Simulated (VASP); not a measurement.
# LaSe: how cutoff and mesh change the relaxed cell, part 2 of 2

Aim: test the relaxed volume of LaSe against cutoff and mesh. The starting structure is a measured crystal structure from the Crystallography Open Database. The first relaxation on each setting starts from this cell expanded by 3 % in volume.

VASP 6.6.1.

Results so far: reference 27.25 Å³ an atom; a cutoff of 220 eV 27.12 Å³ an atom; a 7×7×7 mesh 27.28 Å³ an atom.

**5. Relaxation with a cutoff of 600 eV**

Level of this step: PBEsol; plane waves and PAW (La, Se) (VASP).

Against step 2 the input has ENCUT = 600. This run starts from the cell of an earlier relaxation, which isn't shown; the restart sets up the plane waves anew.

INCAR reads:

```
SYSTEM = LaSe
PREC = Accurate
ENCUT = 600
EDIFF = 1E-06
NELM = 100
ISMEAR = 1
SIGMA = 0.15
LREAL = .FALSE.
ALGO = Normal
GGA = PS
NBANDS = 14
LORBIT = 11
LWAVE = .FALSE.
LCHARG = .FALSE.
KPAR = 2
IBRION = 2
NSW = 50
ISIF = 3
EDIFFG = -0.004
```

POSCAR reads:

```
LaSe
1.0
    0.0000000000      3.0096127398      3.0096127398
    3.0096127398      0.0000000000      3.0096127398
    3.0096127398      3.0096127398      0.0000000000
La Se
1 1
Direct
    0.0000000000      0.0000000000      0.0000000000
    0.5000000000      0.5000000000      0.5000000000
```

KPOINTS reads:

```
Automatic mesh
0
Gamma
12 12 12
0 0 0
```

The projector-augmented-wave data sets are La and Se (PBE family, release 64).

Started as:

```
> mpirun -np 2 vasp_std
```

What it wrote:

```text
[... set-up lines as in an earlier step ...]
 entering main loop
       N       E                     dE             d eps       ncg     rms          rms(c)
DAV:   1     0.151044124230E+03    0.15104E+03   -0.66271E+03  2024   0.170E+03
DAV:   2     0.278128743857E+01   -0.14826E+03   -0.13999E+03  2764   0.231E+02
DAV:   3    -0.124012522062E+02   -0.15183E+02   -0.14722E+02  2878   0.115E+02
DAV:   4    -0.133139365522E+02   -0.91268E+00   -0.77897E+00  3732   0.202E+01
[...]
DAV:  13    -0.132567200892E+02   -0.23284E-04   -0.12449E-04  3774   0.803E-02    0.149E-02
DAV:  14    -0.132567222616E+02   -0.21724E-05   -0.22217E-05  3014   0.438E-02    0.534E-03
DAV:  15    -0.132567223485E+02   -0.86896E-07   -0.22426E-06  2786   0.169E-02
   1 F= -.13256722E+02 E0= -.13256913E+02  d E =-.132567E+02
[...]
N       E                     dE             d eps       ncg     rms          rms(c)
DAV:   1    -0.132567559039E+02   -0.33642E-04   -0.99898E-04  2832   0.299E-01    0.307E-02
DAV:   2    -0.132567279496E+02    0.27954E-04   -0.98485E-05  3730   0.132E-01    0.126E-02
DAV:   3    -0.132567212600E+02    0.66897E-05   -0.31013E-05  3390   0.487E-02    0.355E-03
DAV:   4    -0.132567215408E+02   -0.28082E-06   -0.10273E-06  2286   0.105E-02
   2 F= -.13256722E+02 E0= -.13256912E+02  d E =0.807748E-06
 trial-energy change:    0.000001  1 .order   -0.000001   -0.000005    0.000004
 step:   0.5699(harm=  0.5699)  dis= 0.00000  next Energy=   -13.256724 (dE=-0.156E-05)
 reached required accuracy - stopping structural energy minimisation
```

Run time: 86 s. Hardware: 2 MPI ranks of Intel Xeon Platinum 8488C (Sapphire Rapids), shared host; peak memory 0.55 GiB.

OUTCAR, selected parts (step 5):

```text
  Total        0.0065599      0.0065599      0.0065599     -0.0000000      0.0000000     -0.0000000
  in kB        0.1928939      0.1928939      0.1928939     -0.0000000      0.0000000     -0.0000000
  external PRESSURE =       0.1928939 kB  Pullay stress =       0.0000000 kB

 POSITION                                       TOTAL-FORCE (eV/Angst)
 -----------------------------------------------------------------------------------
      6.01796      6.01796      6.01796        -0.000000     -0.000000      0.000000
      3.00898      3.00898      3.00898         0.000000      0.000000     -0.000000
 -----------------------------------------------------------------------------------
    total drift:                                0.000000      0.000000      0.000000

  FREE ENERGIE OF THE ION-ELECTRON SYSTEM (eV)
  ---------------------------------------------------
  free  energy   TOTEN  =       -13.2567215408 eV

  energy  without entropy=      -13.2572935623  energy(sigma->0) =      -13.25691221

[... 2 parts as in an earlier step ...]

[... 2 further parts left out ...]
[key lines of the parts left out:]
E-fermi :   8.0713
```

With a cutoff of 600 eV the cell ends at 27.243 Å³ an atom, -0.03 % from the reference.

**6. Relaxation with an 18×18×18 mesh**

Against step 2 the input has an 18×18×18 mesh. This run starts from the cell of an earlier relaxation, which isn't shown; the restart sets up the plane waves anew.

Changes to INCAR since step 5:

```diff
@@ -2,3 +2,3 @@
 PREC = Accurate
-ENCUT = 600
+ENCUT = 450
 EDIFF = 1E-06
```

POSCAR reads:

```
LaSe
1.0
    0.0000000000      3.0095298701      3.0095298701
    3.0095298701      0.0000000000      3.0095298701
    3.0095298701      3.0095298701      0.0000000000
La Se
1 1
Direct
    0.0000000000      0.0000000000      0.0000000000
    0.5000000000      0.5000000000      0.5000000000
```

KPOINTS reads:

```
Automatic mesh
0
Gamma
18 18 18
0 0 0
```

Started as:

```
> mpirun -np 2 vasp_std
```

What it wrote:

```text
[... set-up lines as in an earlier step ...]
 entering main loop
       N       E                     dE             d eps       ncg     rms          rms(c)
DAV:   1     0.139782020087E+03    0.13978E+03   -0.55236E+03  5500   0.137E+03
DAV:   2     0.223601658166E+01   -0.13755E+03   -0.13070E+03  7172   0.223E+02
DAV:   3    -0.124179900920E+02   -0.14654E+02   -0.14179E+02  7942   0.104E+02
DAV:   4    -0.132978054251E+02   -0.87982E+00   -0.71607E+00  9596   0.188E+01
[...]
DAV:  13    -0.132533969252E+02   -0.16477E-04   -0.80224E-05  9558   0.527E-02    0.113E-02
DAV:  14    -0.132533973829E+02   -0.45771E-06   -0.17823E-05  9062   0.363E-02    0.425E-03
DAV:  15    -0.132533973896E+02   -0.66384E-08   -0.21011E-06  8104   0.119E-02
   1 F= -.13253397E+02 E0= -.13253280E+02  d E =-.132534E+02
[...]
reached required accuracy - stopping structural energy minimisation
```

Wall time 2 min (2 MPI ranks); peak memory 0.61 GiB; 3.9 min of CPU time.

OUTCAR, selected parts (step 6):

```text
  Total       -0.0077681     -0.0077681     -0.0077681     -0.0000000      0.0000000     -0.0000000
  in kB       -0.2282952     -0.2282952     -0.2282952     -0.0000000      0.0000000     -0.0000000
  external PRESSURE =      -0.2282952 kB  Pullay stress =       0.0000000 kB

 POSITION                                       TOTAL-FORCE (eV/Angst)
 -----------------------------------------------------------------------------------
      0.00000      0.00000      0.00000         0.000000     -0.000000      0.000000
      3.00953      3.00953      3.00953         0.000000      0.000000     -0.000000
 -----------------------------------------------------------------------------------
    total drift:                               -0.000000      0.000000      0.000000

  FREE ENERGIE OF THE ION-ELECTRON SYSTEM (eV)
  ---------------------------------------------------
  free  energy   TOTEN  =       -13.2533973896 eV

  energy  without entropy=      -13.2530458335  energy(sigma->0) =      -13.25328020

[... 1 part as in an earlier step ...]

[... 3 further parts left out ...]
[key lines of the parts left out:]
E-fermi :   8.0491
```

With an 18×18×18 mesh the cell ends at 27.258 Å³ an atom, +0.02 % from the reference.

**7. All runs side by side**

```csv
run,volume (Å³/atom),change (%),pressure left (GPa),core minutes
reference,27.252,-,-0.02,5.0
a cutoff of 220 eV,27.125,-0.47,0.01,2.23
a 7×7×7 mesh,27.275,0.08,-0.02,1.95
a cutoff of 600 eV,27.243,-0.03,0.02,9.57
an 18×18×18 mesh,27.258,0.02,-0.02,13.9
```

Core minutes are wall time times ranks, summed over the relaxations behind a row (those for a bulk modulus apart), on shared hosts.

**8. What came out**

* volume of the reference: 27.25 Å³/atom
* volume against the reference, a cutoff of 220 eV: -0.47 %
* volume against the reference, a 7×7×7 mesh: +0.08 %
* volume against the reference, a cutoff of 600 eV: -0.03 %
* volume against the reference, an 18×18×18 mesh: +0.02 %

In words: The volume moves most with a cutoff of 220 eV: -0.47 % against the reference (450 eV, 12×12×12 mesh). On finer settings it changes by -0.03 % with a cutoff of 600 eV and +0.02 % with an 18×18×18 mesh. The relaxations stop with up to 0.02 GPa left, which at a bulk modulus of 50 GPa, to name a scale, is 0.05 % of the volume. A cell that shrinks at the lower cutoff is the usual mark of Pulay stress, the error that a plane-wave basis makes when it is kept while the volume changes. Further runs on this material are not shown.

[Lines on the potential files, build, host, timing and source positions are cut from VASP's logs without a mark.]

[Logs are printed without paths, hosts, clocks, repeated set-up lines and the standing remarks that a program may print on its own settings, such as how far it seeks lower states.]

[Hosts, paths, dates, database ids (printed as entryN), source tags and the programs' standing remarks are cut or masked in the printed files.]
